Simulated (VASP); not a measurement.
# Na5NiSO2 (Pmmm) in VASP: electric field gradients with PBEsol+U

Aim: the electric field gradients of Na5NiSO2 with PBEsol+U.

All numbers are computed with VASP 6.6.1; they aren't measurements. Logs are shortened: lines on timing, memory, paths and dates and some standing lists are left out, and cuts for length are marked.

## (1) The cell of the first run

Symmetry: Pmmm, No. 47, orthorhombic system. Conventional cell: a = 4.582 Å, b = 4.582 Å, c = 8.141 Å, α = 90.00°, β = 90.00°, γ = 90.00°. Ni (site symmetry mmm) has 2 O at 1.77 Å within 2.3 Å. S (site symmetry mmm) has 12 Na at 3.02 to 3.24 Å and 8 O at 3.98 Å within 4.0 Å. Na (site symmetry mmm) has 2 O at 2.30 Å and 8 Na at 3.02 to 3.06 Å within 3.1 Å. Within 3.1 Å of Na (site symmetry mm2) lie 2 O at 2.31 Å and 2 S at 3.06 Å and 2 Na at 3.06 Å and 2 Ni at 3.07 Å. Within 3.3 Å of Na (site symmetry mm2) lie 2 O at 2.32 Å and 2 S at 3.02 Å and 6 Na at 3.02 to 3.24 Å and 2 Ni at 3.11 Å. O (site symmetry mm2) has 1 Ni at 1.77 Å and 5 Na at 2.30 to 2.32 Å within 2.4 Å.

## (2) Electric field gradients, PBEsol+U, collinear spin, ferromagnetic start

File INCAR:

```
ALGO = Normal
EDIFF = 1E-8
ENCUT = 520
GGA = PS
ISIF = 2
ISMEAR = -1
ISPIN = 2
KPAR = 4
LASPH = True
LCHARG = False
LDAU = True
LDAUJ = 0 0 0 0
LDAUL = 2 -1 -1 -1
LDAUPRINT = 1
LDAUTYPE = 2
LDAUU = 6.2 0 0 0
LEFG = True
LMAXMIX = 4
LORBIT = 11
LREAL = Auto
LWAVE = False
MAGMOM = 0.8 0.8 0 0 0 0 0 0 0 0 0 0 0 0 0 0 0 0
NBANDS = 82
NELM = 150
PREC = Accurate
SIGMA = 0.02
```

File KPOINTS:

```
k-points
0
Gamma
  3 5 3
```

File POSCAR:

```
Na5NiSO2
1.0
    9.1630000000      0.0000000000      0.0000000000
    0.0000000000      4.5815000000      0.0000000000
    0.0000000000      0.0000000000      8.1407000000
Ni S Na O
2 2 10 4
Direct
    0.0000000000      0.0000000000      0.0000000000
    0.5000000000      0.0000000000      0.0000000000
    0.2500000000      0.5000000000      0.5000000000
    0.7500000000      0.5000000000      0.5000000000
    0.0000000000      0.0000000000      0.5000000000
    0.5000000000      0.0000000000      0.5000000000
    0.2500000000      0.0000000000      0.7491778729
    0.7500000000      0.0000000000      0.7491778729
    0.0000000000      0.5000000000      0.7413380829
    0.5000000000      0.5000000000      0.7413380829
    0.2500000000      0.0000000000      0.2508221271
    0.7500000000      0.0000000000      0.2508221271
    0.0000000000      0.5000000000      0.2586619171
    0.5000000000      0.5000000000      0.2586619171
    0.0000000000      0.0000000000      0.7829677849
    0.5000000000      0.0000000000      0.7829677849
    0.0000000000      0.0000000000      0.2170322151
    0.5000000000      0.0000000000      0.2170322151
```

Potentials or basis: VASP PAW PBE potentials, release 64 (Ni, S, Na_pv, O).

The run is started by

```sh
cat potpaw_PBE.64/Ni/POTCAR potpaw_PBE.64/S/POTCAR potpaw_PBE.64/Na_pv/POTCAR potpaw_PBE.64/O/POTCAR > POTCAR
mpirun -np 4 vasp_std > vasp.out
```

OUTCAR:

```text
EDIFF = 1E-8
   ENCUT = 520
   GGA = PS
   ISIF = 2
   ISMEAR = -1
   ISPIN = 2
   LASPH = True
   LORBIT = 11
   LREAL = Auto
   NELM = 150
   PREC = Accurate

 ion  position               nearest neighbor table
   1  0.000  0.000  0.000-  15 1.77  17 1.77
   2  0.500  0.000  0.000-  16 1.77  18 1.77
   3  0.250  0.500  0.500-
   4  0.750  0.500  0.500-
   5  0.000  0.000  0.500-  15 2.30  17 2.30
   6  0.500  0.000  0.500-  16 2.30  18 2.30
   7  0.250  0.000  0.749-  15 2.31  16 2.31
   8  0.750  0.000  0.749-  15 2.31  16 2.31
   9  0.000  0.500  0.741-  15 2.32  15 2.32
  10  0.500  0.500  0.741-  16 2.32  16 2.32
  11  0.250  0.000  0.251-  17 2.31  18 2.31
  12  0.750  0.000  0.251-  17 2.31  18 2.31
  13  0.000  0.500  0.259-  17 2.32  17 2.32
  14  0.500  0.500  0.259-  18 2.32  18 2.32
  15  0.000  0.000  0.783-   1 1.77   5 2.30   7 2.31   8 2.31   9 2.32   9 2.32
  16  0.500  0.000  0.783-   2 1.77   6 2.30   7 2.31   8 2.31  10 2.32  10 2.32
  17  0.000  0.000  0.217-   1 1.77   5 2.30  11 2.31  12 2.31  13 2.32  13 2.32
  18  0.500  0.000  0.217-   2 1.77   6 2.30  11 2.31  12 2.31  14 2.32  14 2.32

  LATTYP: Found a simple orthorhombic cell.
 ALAT       =     4.5815000000
 B/A-ratio  =     1.7768634727
 C/A-ratio  =     2.0000000000

  Lattice vectors:

 A1 = (   0.0000000000,   4.5815000000,   0.0000000000)
 A2 = (   0.0000000000,   0.0000000000,   8.1407000000)
 A3 = (   9.1630000000,   0.0000000000,   0.0000000000)

Analysis of symmetry for initial positions (statically):
=====================================================================
 Subroutine PRICEL returns following result:

  LATTYP: Found a simple tetragonal cell.
 ALAT       =     4.5815000000
 C/A-ratio  =     1.7768634727
[... 12 lines left out ...]
 Subroutine GETGRP returns: Found  8 space group operations
 (whereof  8 operations were pure point group operations)
 out of a pool of  8 trial point group operations.

The static configuration has the point symmetry D_2h.

Analysis of symmetry for dynamics (positions and initial velocities):
=====================================================================
 Subroutine PRICEL returns following result:

  LATTYP: Found a simple tetragonal cell.
 ALAT       =     4.5815000000
 C/A-ratio  =     1.7768634727
[... 12 lines left out ...]
 Subroutine GETGRP returns: Found  8 space group operations
 (whereof  8 operations were pure point group operations)
 out of a pool of  8 trial point group operations.

The dynamic configuration has the point symmetry D_2h.

Analysis of structural, dynamic, and magnetic symmetry:
=====================================================================
 Subroutine PRICEL returns following result:

  LATTYP: Found a simple tetragonal cell.
 ALAT       =     4.5815000000
 C/A-ratio  =     1.7768634727
[... 12 lines left out ...]
 Subroutine GETGRP returns: Found  8 space group operations
 (whereof  8 operations were pure point group operations)
 out of a pool of  8 trial point group operations.

The overall configuration has the point symmetry D_2h.

 Subroutine INISYM returns: Found  8 space group operations
 (whereof  8 operations are pure point group operations),
 and found     2 'primitive' translations

----------------------------------------------------------------------------------------

                                     Primitive cell

  volume of cell :     170.8745

  direct lattice vectors                    reciprocal lattice vectors
     4.581500000  0.000000000  0.000000000     0.218269126  0.000000000  0.000000000
     0.000000000  4.581500000  0.000000000     0.000000000  0.218269126  0.000000000
     0.000000000  0.000000000  8.140700000     0.000000000  0.000000000  0.122839559

  length of vectors
     4.581500000  4.581500000  8.140700000     0.218269126  0.218269126  0.122839559
[... 189 lines left out ...]

 number of electron     126.0000070 magnetization       1.9999981

 Free energy of the ion-electron system (eV)
  ---------------------------------------------------
  ext. energy  EPLUGINS =         0.00000000
  ---------------------------------------------------
  free energy    TOTEN  =       -70.19870755 eV

  energy without entropy =      -70.19870755  energy(sigma->0) =      -70.19870755

 E-fermi :   1.3573     XC(G=0):  -8.3016

 val. band max:        0.9420721236   @ k =   0.0000   0.0000   0.3333
 cond. band min:       2.4193298749   @ k =   0.0000   0.0000   0.0000
 fundamental gap:      1.4772577513
 Fermi energy:         1.3573058706

 spin component 1

 k-point     1 :       0.0000    0.0000    0.0000
  band No.  band energies     occupation
      1     -21.9435      1.00000
      2     -21.9421      1.00000
      3     -21.9331      1.00000
      4     -21.9279      1.00000
      5     -21.8752      1.00000
      6     -21.8638      1.00000
[... 925 lines left out ...]
     74       6.7193      0.00000
     75       6.9336      0.00000
 Fermi energy:         1.3573058706

 spin component 2

 k-point     1 :       0.0000    0.0000    0.0000
  band No.  band energies     occupation
      1     -21.9429      1.00000
      2     -21.9415      1.00000
      3     -21.9332      1.00000
      4     -21.9279      1.00000
      5     -21.8751      1.00000
      6     -21.8639      1.00000
[... 925 lines left out ...]
     74       6.7370      0.00000
     75       6.8979      0.00000
 [bands above 75 left out]

------------------------ aborting loop because EDIFF is reached ----------------------------------------

  FORCE on cell =-STRESS in cart. coord.  units (eV):
  Direction    XX          YY          ZZ          XY          YZ          ZX
  --------------------------------------------------------------------------------------
  -------------------------------------------------------------------------------------
  Total       -2.3512754     -2.1401069     -4.9419218      0.0000000     -0.0000000      0.0000000
  in kB      -11.0231813    -10.0331875    -23.1685750      0.0000000     -0.0000000      0.0000000
  external PRESSURE =     -14.7416480 kB  Pullay stress =       0.0000000 kB

 VOLUME and BASIS-vectors are now :
 -----------------------------------------------------------------------------
  energy-cutoff  :      520.00
  volume of cell :      341.75
      direct lattice vectors                 reciprocal lattice vectors
     9.163000000  0.000000000  0.000000000     0.109134563  0.000000000  0.000000000
     0.000000000  4.581500000  0.000000000     0.000000000  0.218269126  0.000000000
     0.000000000  0.000000000  8.140700000     0.000000000  0.000000000  0.122839559

 POSITION                                       TOTAL-FORCE (eV/Angst)
 -----------------------------------------------------------------------------------
      0.00000      0.00000      0.00000        -0.000000      0.000000      0.000000
      4.58150      0.00000      0.00000         0.000000      0.000000      0.000000
      2.29075      2.29075      4.07035        -0.000000      0.000000      0.000000
      6.87225      2.29075      4.07035        -0.000000      0.000000      0.000000
      0.00000      0.00000      4.07035        -0.000000      0.000000      0.000000
      4.58150      0.00000      4.07035        -0.000000      0.000000      0.000000
[... 10 lines left out ...]
      0.00000      0.00000      1.76679        -0.000000      0.000000     -0.307981
      4.58150      0.00000      1.76679        -0.000000      0.000000     -0.307981
 -----------------------------------------------------------------------------------
    total drift:                                0.000000     -0.000000      0.000000

  FREE ENERGIE OF THE ION-ELECTRON SYSTEM (eV)
  ---------------------------------------------------
  free  energy   TOTEN  =       -70.1987075456 eV

  energy  without entropy=      -70.1987075456  energy(sigma->0) =      -70.19870755

 Electric field gradients (V/A^2)
---------------------------------------------------------------------
 ion       V_xx      V_yy      V_zz      V_xy      V_xz      V_yz
---------------------------------------------------------------------
   1    -222.845   201.355    21.490     0.000     0.000     0.000
   2    -222.845   201.355    21.490    -0.000    -0.000     0.000
   3       0.467    -3.604     3.137    -0.000     0.000    -0.000
   4       0.467    -3.604     3.137     0.000     0.000     0.000
   5      11.266    13.156   -24.421     0.000     0.000     0.000
   6      11.266    13.156   -24.421     0.000    -0.000    -0.000
[... 10 lines left out ...]
  17     -30.295    -0.252    30.547     0.000     0.000     0.000
  18     -30.295    -0.252    30.547    -0.000     0.000    -0.000
---------------------------------------------------------------------

 Electric field gradients after diagonalization (V/A^2)
 (convention: |V_zz| > |V_xx| > |V_yy|)
----------------------------------------------------------------------
 ion       V_xx      V_yy      V_zz     asymmetry (V_yy - V_xx)/ V_zz
----------------------------------------------------------------------
   1     201.355    21.490  -222.845       0.807
   2     201.355    21.490  -222.845       0.807
   3       3.137     0.467    -3.604       0.741
   4       3.137     0.467    -3.604       0.741
   5      13.156    11.266   -24.421       0.077
   6      13.156    11.266   -24.421       0.077
[... 10 lines left out ...]
  17     -30.295    -0.252    30.547       0.984
  18     -30.295    -0.252    30.547       0.984
----------------------------------------------------------------------

           NMR quadrupolar parameters

 Cq : quadrupolar parameter    Cq=e*Q*V_zz/h
 eta: asymmetry parameters     (V_yy - V_xx)/ V_zz
 Q  : nuclear electric quadrupole moment in mb (millibarn)
----------------------------------------------------------------------
 ion       Cq(MHz)       eta       Q (mb)
----------------------------------------------------------------------
   1      -0.539       0.807       1.000
   2      -0.539       0.807       1.000
   3      -0.009       0.741       1.000
   4      -0.009       0.741       1.000
   5      -0.059       0.077       1.000
   6      -0.059       0.077       1.000
[... 10 lines left out ...]
  17       0.074       0.984       1.000
  18       0.074       0.984       1.000
----------------------------------------------------------------------

 total charge

# of ion       s       p       d       tot
------------------------------------------
    1        0.539   0.482   8.522   9.543
    2        0.539   0.482   8.522   9.543
    3        1.309   2.365   0.000   3.674
    4        1.309   2.365   0.000   3.674
    5        0.060   5.992   0.000   6.052
    6        0.060   5.992   0.000   6.052
[... 10 lines left out ...]
   17        1.546   3.427   0.000   4.973
   18        1.546   3.427   0.000   4.973
--------------------------------------------------
tot         10.527  79.337  17.044 106.909

 magnetization (x)

# of ion       s       p       d       tot
------------------------------------------
    1       -0.000   0.002   0.997   0.999
    2       -0.000   0.002   0.997   0.999
    3        0.000  -0.001   0.000  -0.001
    4        0.000  -0.001   0.000  -0.001
    5       -0.000   0.000   0.000   0.000
    6       -0.000   0.000   0.000   0.000
[... 10 lines left out ...]
   17       -0.000   0.031   0.000   0.030
   18       -0.000   0.031   0.000   0.030
--------------------------------------------------
tot         -0.005   0.122   1.994   2.111
```

It took 9.7 min on 4 MPI ranks of AMD EPYC 7R13 (Zen 3), shared host; peak memory 0.8 GiB.

What came out:

```yaml
Free_energy: -70.1987 eV
Pressure: -1.5 GPa
Largest_force: 0.308 eV/Å
Band_gap_on_the_k_mesh: 1.48 eV
Net_moment: 2.00 μB per cell
Site_moments: Ni +1.00; S -0.00; Na +0.00, -0.00 (each value once); O +0.03 μB
Largest_electric_field_gradient_by_atom: Ni -222.8; S -3.6; Na -24.4, -29.1, -26.1 (each value once); O +30.5 V/Å²
Valence_electrons_inside_the_program's_atomic_spheres: Ni 9.54; S 3.67; Na 6.05, 6.06 (each value once); O 4.97
```

Forces on the atoms (eV/Å):
```
Ni   0.000  0.000  0.000
Ni   0.000  0.000  0.000
S    0.000  0.000  0.000
S    0.000  0.000  0.000
Na   0.000  0.000  0.000
Na   0.000  0.000  0.000
Na   0.000  0.000 -0.059
Na   0.000  0.000 -0.059
Na   0.000  0.000 -0.062
Na   0.000  0.000 -0.062
Na   0.000  0.000  0.059
Na   0.000  0.000  0.059
Na   0.000  0.000  0.062
Na   0.000  0.000  0.062
O    0.000  0.000  0.308
O    0.000  0.000  0.308
O    0.000  0.000 -0.308
O    0.000  0.000 -0.308
```

Stress tensor (GPa, compression positive):
```
-1.10  0.00  0.00
 0.00 -1.00  0.00
 0.00  0.00 -2.32
```

Electric field gradients, principal values (V/Å²):
```tsv
atom	least	middle	greatest (by size)
1 Ni	21.490	201.355	-222.845
2 Ni	21.490	201.355	-222.845
3 S	0.467	3.137	-3.604
4 S	0.467	3.137	-3.604
5 Na	11.266	13.156	-24.421
6 Na	11.266	13.156	-24.421
7 Na	13.088	16.062	-29.150
8 Na	13.088	16.062	-29.150
9 Na	12.901	13.159	-26.060
10 Na	12.901	13.159	-26.060
11 Na	13.088	16.062	-29.150
12 Na	13.088	16.062	-29.150
13 Na	12.901	13.159	-26.060
14 Na	12.901	13.159	-26.060
15 O	-0.252	-30.295	30.547
16 O	-0.252	-30.295	30.547
17 O	-0.252	-30.295	30.547
18 O	-0.252	-30.295	30.547
```

Eigenvalues of the final occupation matrices:
```
    site  spin  trace               eigenvalues
site 1 d     1   4.78  0.87 0.95 0.95 1.00 1.00
site 1 d     2   3.78  0.09 0.79 0.95 0.95 1.00
site 2 d     1   4.78  0.87 0.95 0.95 1.00 1.00
site 2 d     2   3.78  0.09 0.79 0.95 0.95 1.00
```

Caveat: without QUAD_EFG the Cq values of the log hold for a quadrupole moment of 1 mb, not for the nuclei; the PAW data sets were made with another functional, which shifts forces and pressure a little. The state reached can hang on the start; a lower one may exist.
